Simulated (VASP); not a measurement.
# LuZn (Pm-3m) in VASP: further runs

LuZn is run at these levels: PBEsol+D3(BJ), PBEsol; tasks: single point.

All numbers are computed with VASP 6.6.1; they aren't measurements. Logs are shortened: lines on timing, memory, paths and dates and some standing lists are left out, and cuts for length are marked.

## 1. The cell of the first run

The structure is cubic, space group Pm-3m (No. 221). The conventional cell has a = 3.491 Å, b = 3.491 Å, c = 3.491 Å, α = 90.00°, β = 90.00°, γ = 90.00°. Within 4.0 Å of Lu (site symmetry m-3m) lie 8 Zn at 3.02 Å and 6 Lu at 3.49 Å. Zn (site symmetry m-3m) has 8 Lu at 3.02 Å and 6 Zn at 3.49 Å within 4.0 Å.

## 2. Single point, PBEsol+D3(BJ)

File INCAR:

```
SYSTEM = LuZn
  PREC = Accurate
  ENCUT = 520
  EDIFF = 1E-6
  ISMEAR = 0
  SIGMA = 0.1
  LREAL = .False.
  LASPH = .True.
  NELM = 100
  ALGO = Normal
  ISIF = 2
  LWAVE = .False.
  LCHARG = .False.
  GGA = PS
  IVDW = 12
  NBANDS = 26
```

File KPOINTS:

```
regular mesh
0
Gamma
  8 8 8
  0 0 0
```

File POSCAR:

```
LuZn
1.0
    3.4910000000      0.0000000000      0.0000000000
    0.0000000000      3.4910000000      0.0000000000
    0.0000000000      0.0000000000      3.4910000000
Lu Zn
1 1
Direct
    0.0000000000      0.0000000000      0.0000000000
    0.5000000000      0.5000000000      0.5000000000
```

Potentials or basis: VASP PAW PBE potentials, release 64 (Lu, Zn).

On the command line:

```
$ cat potpaw_PBE.64/Lu/POTCAR potpaw_PBE.64/Zn/POTCAR > POTCAR
$ mpirun -np 1 vasp_std > vasp.out
```

OUTCAR:

```text
SYSTEM = LuZn
   PREC = Accurate
   ENCUT = 520
   EDIFF = 1E-6
   ISMEAR = 0
   LREAL = .False.
   LASPH = .True.
   NELM = 100
   ISIF = 2
   GGA = PS
   IVDW = 12
 IVDW          = 12

 ion  position               nearest neighbor table
   1  0.000  0.000  0.000-   2 3.02   2 3.02   2 3.02   2 3.02   2 3.02   2 3.02   2 3.02   2 3.02

   2  0.500  0.500  0.500-   1 3.02   1 3.02   1 3.02   1 3.02   1 3.02   1 3.02   1 3.02   1 3.02

  LATTYP: Found a simple cubic cell.
 ALAT       =     3.4910000000

  Lattice vectors:

 A1 = (   3.4910000000,   0.0000000000,   0.0000000000)
 A2 = (   0.0000000000,   3.4910000000,   0.0000000000)
 A3 = (   0.0000000000,   0.0000000000,   3.4910000000)

Analysis of symmetry for initial positions (statically):
=====================================================================
 Subroutine PRICEL returns:
 Original cell was already a primitive cell.

 Routine SETGRP: Setting up the symmetry group for a
 simple cubic supercell.

 Subroutine GETGRP returns: Found 48 space group operations
 (whereof 48 operations were pure point group operations)
 out of a pool of 48 trial point group operations.

The static configuration has the point symmetry O_h .

Analysis of symmetry for dynamics (positions and initial velocities):
=====================================================================
 Subroutine PRICEL returns:
 Original cell was already a primitive cell.

 Routine SETGRP: Setting up the symmetry group for a
 simple cubic supercell.

 Subroutine GETGRP returns: Found 48 space group operations
 (whereof 48 operations were pure point group operations)
 out of a pool of 48 trial point group operations.

The dynamic configuration has the point symmetry O_h .

 Subroutine INISYM returns: Found 48 space group operations
 (whereof 48 operations are pure point group operations),
 and found     1 'primitive' translations

----------------------------------------------------------------------------------------

                                     Primitive cell

  volume of cell :      42.5451

  direct lattice vectors                    reciprocal lattice vectors
     3.491000000  0.000000000  0.000000000     0.286450874  0.000000000  0.000000000
     0.000000000  3.491000000  0.000000000     0.000000000  0.286450874  0.000000000
     0.000000000  0.000000000  3.491000000     0.000000000  0.000000000  0.286450874

  length of vectors
     3.491000000  3.491000000  3.491000000     0.286450874  0.286450874  0.286450874

  position of ions in fractional coordinates (direct lattice)
     0.000000000  0.000000000  0.000000000
     0.500000000  0.500000000  0.500000000

  ion indices of the primitive-cell ions
   primitive index   ion index
                 1           1
                 2           2

----------------------------------------------------------------------------------------

 KPOINTS: regular mesh

Automatic generation of k-mesh.
 Grid dimensions read from file:
 generate k-points for:    8    8    8

 Generating k-lattice:

  Cartesian coordinates                     Fractional coordinates (reciprocal lattice)
     0.035806359  0.000000000  0.000000000     0.125000000  0.000000000  0.000000000
     0.000000000  0.035806359  0.000000000     0.000000000  0.125000000  0.000000000
     0.000000000  0.000000000  0.035806359     0.000000000  0.000000000  0.125000000

  Length of vectors
     0.035806359  0.035806359  0.035806359

  Shift w.r.t. Gamma in fractional coordinates (k-lattice)
     0.000000000  0.000000000  0.000000000

 Subroutine IBZKPT returns following result:
 ===========================================

 Found     35 irreducible k-points:

 Following reciprocal coordinates:
            Coordinates               Weight
  0.000000  0.000000  0.000000      1.000000
  0.125000  0.000000  0.000000      6.000000
  0.250000  0.000000  0.000000      6.000000
  0.375000  0.000000  0.000000      6.000000
  0.500000  0.000000  0.000000      3.000000
  0.125000  0.125000  0.000000     12.000000
[... 16 lines left out ...]
  0.375000  0.375000  0.125000     24.000000
  0.500000  0.375000  0.125000     24.000000
 [... further k-points ...]
   k-points           NKPTS =     35   k-points in BZ     NKDIM =     35   number of bands    NBANDS=     26
   number of dos      NEDOS =    301   number of ions     NIONS =      2
   total plane-waves  NPLWV =  21952
   dimension x,y,z NGX =    28 NGY =   28 NGZ =   28
   dimension x,y,z NGXF=    56 NGYF=   56 NGZF=   56
   ions per type =               1   1
   NGX,Y,Z   is equivalent  to a cutoff of  13.33, 13.33, 13.33 a.u.
   NGXF,Y,Z  is equivalent  to a cutoff of  26.67, 26.67, 26.67 a.u.
 SYSTEM =  LuZn
   PREC   = accura    normal or accurate (medium, high low for compatibility)
   ISTART =      0    job   : 0-new  1-cont  2-samecut
   ICHARG =      2    charge: 1-file 2-atom 10-const
   ISPIN  =      1    spin polarized calculation?
   LNONCOLLINEAR =      F non collinear calculations
   LSORBIT =      F    spin-orbit coupling
   LASPH  =      T    aspherical Exc in radial PAW
   ENCUT  =  520.0 eV  38.22 Ry    6.18 a.u.   6.49  6.49  6.49*2*pi/ulx,y,z
   NELM   =    100;   NELMIN=  2; NELMDL= -5     # of ELM steps
   EDIFF  = 0.1E-05   stopping-criterion for ELM
   LREAL  =      F    real-space projection
[... 7 lines left out ...]
   TEBEG  =    0.0;   TEEND  =   0.0 temperature during run
   PSTRESS=    0.0 pullay stress
   NELECT =      37.0000    total number of electrons
   NUPDOWN=      -1.0000    fix difference up-down
   EMIN   =  10.00;   EMAX   =-10.00  energy-range for DOS
   EFERMI =   0.00;   METHOD = LEGACY
   ISMEAR =     0;   SIGMA  =   0.10  broadening in eV -4-tet -1-fermi 0-gaus
   EFERMI_NEDOS =   21; number of points for ismear=-14 and -15
   IALGO  =     38    algorithm
   IMIX   =      4    mixing-type and parameters
     AMIX     =   0.40;   BMIX     =  1.00
     AMIX_MAG =   1.60;   BMIX_MAG =  1.00
  volume/ion in A,a.u.               =      21.27       143.55
  Fermi-wavevector in a.u.,A,eV,Ry     =   1.562640  2.952961 33.223294  2.441843
  Thomas-Fermi vector in A             =   2.665529
   LORBIT       =      0    0 simple, 1 ext, 2 COOP (PROOUT), +10 PAW based schemes
   GGA     = PS    functional components
   LHFCALC =     F    Hartree Fock is set to
   AEXX    =    0.0000 exact exchange contribution
   IVDW    =    12    specifies the selected vdW correction
   LEPSILON=     F    determine dielectric tensor
   LRPA    =     F    only Hartree local field effects (RPA)
 non-spin polarized calculation
 Gauss-broadening in eV      SIGMA  =   0.10
  energy-cutoff  :      520.00
  volume of cell :       42.55
 maximum number of plane-waves:      1189
 NGX is ok and might be reduce to    28
   NGX = 13   NGY = 13   NGZ = 13

 number of electron      37.0000012 magnetization

 Free energy of the ion-electron system (eV)
  ---------------------------------------------------
  ext. energy  EPLUGINS =         0.00000000
  ---------------------------------------------------
  free energy    TOTEN  =        -7.19271026 eV

  energy without entropy =       -7.18275240  energy(sigma->0) =       -7.18773133

 E-fermi :   2.5094     XC(G=0): -11.3197

 val. band max:        2.5063204832   @ k =   0.1250   0.1250   0.0000
 cond. band min:       2.5262444853   @ k =   0.3750   0.2500   0.1250
 fundamental gap:      0.0199240021
 Fermi energy:         2.5094051729

 k-point     1 :       0.0000    0.0000    0.0000
  band No.  band energies     occupation
      1     -53.9024      2.00000
      2     -24.4574      2.00000
      3     -24.4574      2.00000
      4     -24.4574      2.00000
      5      -5.3936      2.00000
      6      -4.6944      2.00000
[... 18 lines left out ...]
     25       7.4120      0.00000
     26      10.9413      0.00000

 k-point     2 :       0.1250    0.0000    0.0000
  band No.  band energies     occupation
      1     -53.9012      2.00000
      2     -24.4953      2.00000
      3     -24.4542      2.00000
      4     -24.4542      2.00000
      5      -5.1479      2.00000
      6      -4.6850      2.00000
[... 18 lines left out ...]
     25       8.8301      0.00000
     26      11.9090      0.00000

 k-point     3 :       0.2500    0.0000    0.0000
  band No.  band energies     occupation
      1     -53.8981      2.00000
      2     -24.5858      2.00000
      3     -24.4466      2.00000
      4     -24.4466      2.00000
      5      -4.6623      2.00000
      6      -4.6354      2.00000
[... 18 lines left out ...]
     25      10.3607      0.00000
     26      12.4817      0.00000

 k-point     4 :       0.3750    0.0000    0.0000
  band No.  band energies     occupation
      1     -53.8950      2.00000
      2     -24.6745      2.00000
      3     -24.4389      2.00000
      4     -24.4389      2.00000
      5      -4.6395      2.00000
      6      -4.5456      2.00000
[... 18 lines left out ...]
     25      11.9815      0.00000
     26      11.9815      0.00000
[... 496 lines left out ...]
      1     -53.8883      2.00000
      2     -24.6882      2.00000
      3     -24.5531      2.00000
      4     -24.4598      2.00000
      5      -4.6519      2.00000
      6      -4.5736      2.00000
[... 18 lines left out ...]
     25      10.4708      0.00000
     26      12.2102      0.00000

 k-point    23 :       0.3750    0.3750    0.1250
  band No.  band energies     occupation
      1     -53.8865      2.00000
      2     -24.6433      2.00000
      3     -24.6396      2.00000
      4     -24.4550      2.00000
      5      -4.6880      2.00000
      6      -4.5755      2.00000
[... 18 lines left out ...]
     25       9.7666      0.00000
     26      12.2667      0.00000

 k-point    24 :       0.5000    0.3750    0.1250
  band No.  band energies     occupation
      1     -53.8853      2.00000
      2     -24.6758      2.00000
      3     -24.6366      2.00000
      4     -24.4515      2.00000
      5      -4.7076      2.00000
      6      -4.5773      2.00000
[... 18 lines left out ...]
     25       9.6302      0.00000
     26      12.1480      0.00000

 [... further k-points ...]

------------------------ aborting loop because EDIFF is reached ----------------------------------------

 Edisp (eV)   -0.77862

 E8    (eV) :    -0.5507

  FORCE on cell =-STRESS in cart. coord.  units (eV):
  Direction    XX          YY          ZZ          XY          YZ          ZX
  --------------------------------------------------------------------------------------
  -------------------------------------------------------------------------------------
  Total      -1.68561    -1.68561    -1.68561    -0.00000    -0.00000     0.00000
  in kB     -63.47712   -63.47712   -63.47712    -0.00000    -0.00000     0.00000
  external pressure =      -63.48 kB  Pullay stress =        0.00 kB

 VOLUME and BASIS-vectors are now :
 -----------------------------------------------------------------------------
  energy-cutoff  :      520.00
  volume of cell :       42.55
      direct lattice vectors                 reciprocal lattice vectors
     3.491000000  0.000000000  0.000000000     0.286450874  0.000000000  0.000000000
     0.000000000  3.491000000  0.000000000     0.000000000  0.286450874  0.000000000
     0.000000000  0.000000000  3.491000000     0.000000000  0.000000000  0.286450874

 POSITION                                       TOTAL-FORCE (eV/Angst)
 -----------------------------------------------------------------------------------
      0.00000      0.00000      0.00000         0.000000      0.000000      0.000000
      1.74550      1.74550      1.74550         0.000000      0.000000      0.000000
 -----------------------------------------------------------------------------------
    total drift:                               -0.000000      0.000000      0.000000

  FREE ENERGIE OF THE ION-ELECTRON SYSTEM (eV)
  ---------------------------------------------------
  free  energy   TOTEN  =        -7.9713271835 eV

  energy  without entropy=       -7.9613693231  energy(sigma->0) =       -7.96634825
```

It took 55 s on 1 thread of Intel Xeon 8259CL, shared host; peak memory 0.2 GiB.

Results:

| Quantity | Value |
| --- | --- |
| Free energy | -7.9713 eV |
| Pressure | -6.3 GPa |
| Band gap on the k mesh | zero (an odd number of electrons rules out a gap without spin polarisation) |
| Dispersion energy per atom | -0.389 eV |

Caveat: the cell stands under tension; the PAW data sets were made with another functional, which shifts forces and pressure a little; spin-orbit coupling is left out, which moves the levels of the heavy elements.

## 3. Single point, PBEsol

File INCAR:

```
SYSTEM = LuZn
PREC = Accurate ; ENCUT = 520
EDIFF = 1E-6 ; ISMEAR = 0
SIGMA = 0.1 ; LREAL = .False.
LASPH = .True. ; NELM = 60
ALGO = Normal ; ISIF = 2
LWAVE = .False. ; LCHARG = .False.
GGA = PS ; NBANDS = 26
```

KPOINTS is that of step 2.

POSCAR is that of step 2.

Potentials or basis: VASP PAW PBE potentials, release 64 (Lu, Zn).

On the command line:

```
$ cat potpaw_PBE.64/Lu/POTCAR potpaw_PBE.64/Zn/POTCAR > POTCAR
$ mpirun -np 1 vasp_std > vasp.out
```

Wall time 55 s (1 thread of Intel Xeon 8259CL, shared host); peak memory 0.19 GiB.

It converged, with:

- Free energy: -7.1927 eV
- Pressure: -3.3 GPa
- Band gap on the k mesh: zero (an odd number of electrons rules out a gap without spin polarisation)

Levels at points of the mesh, in eV from the Fermi level:
```
           k point  band 16  band 17  band 18  band 19  band 20  band 21  band 22  band 23
(0.00, 0.00, 0.00)    -5.11    -5.09     0.09     0.09     4.85     4.85     4.85     4.90
(0.50, 0.00, 0.00)    -5.07    -4.33    -4.26     0.57     1.65     1.65     5.05     6.19
(0.50, 0.50, 0.00)    -5.08    -4.02    -0.49    -0.49    -0.25     3.22     3.22     6.43
(0.50, 0.50, 0.50)    -5.09    -1.94    -1.94    -1.94    -0.11     4.95     4.95     4.95
```

Caveat: the cell stands under tension; the PAW data sets were made with another functional, which shifts forces and pressure a little; spin-orbit coupling is left out, which moves the levels of the heavy elements.

## 4. Single point, PBEsol

File INCAR:

```
PREC = Accurate
ENCUT = 520
EDIFF = 1E-6
ISMEAR = 0
SIGMA = 0.1
LREAL = F
LASPH = T
NELM = 80
ALGO = Normal
ISIF = 2
LWAVE = F
LCHARG = T
GGA = PS
LELF = T
LVHAR = T
NBANDS = 26
```

File KPOINTS:

```
regular mesh
0
Gamma
  8 8 8
```

POSCAR is that of step 3.

On the command line:

```
$ cat potpaw_PBE.64/Lu/POTCAR potpaw_PBE.64/Zn/POTCAR > POTCAR
$ mpirun -np 1 vasp_std > vasp.out
```

Wall time 52 s (1 thread of Intel Xeon 8259CL, shared host); peak memory 0.19 GiB.

It converged, with:

* Free energy: -7.1927 eV
* Pressure: -3.3 GPa
* Band gap on the k mesh: zero (an odd number of electrons rules out a gap without spin polarisation)

Levels at points of the mesh, in eV from the Fermi level:
```csv
k point,band 17,band 18,band 19,band 20,band 21,band 22
"(0.00, 0.00, 0.00)",-5.09,0.09,0.09,4.85,4.85,4.85
"(0.50, 0.00, 0.00)",-4.33,-4.26,0.57,1.65,1.65,5.05
"(0.50, 0.50, 0.00)",-4.02,-0.49,-0.49,-0.25,3.22,3.22
"(0.50, 0.50, 0.50)",-1.94,-1.94,-1.94,-0.11,4.95,4.95
```

Caveat: the cell stands under tension; the PAW data sets were made with another functional, which shifts forces and pressure a little; spin-orbit coupling is left out, which moves the levels of the heavy elements.
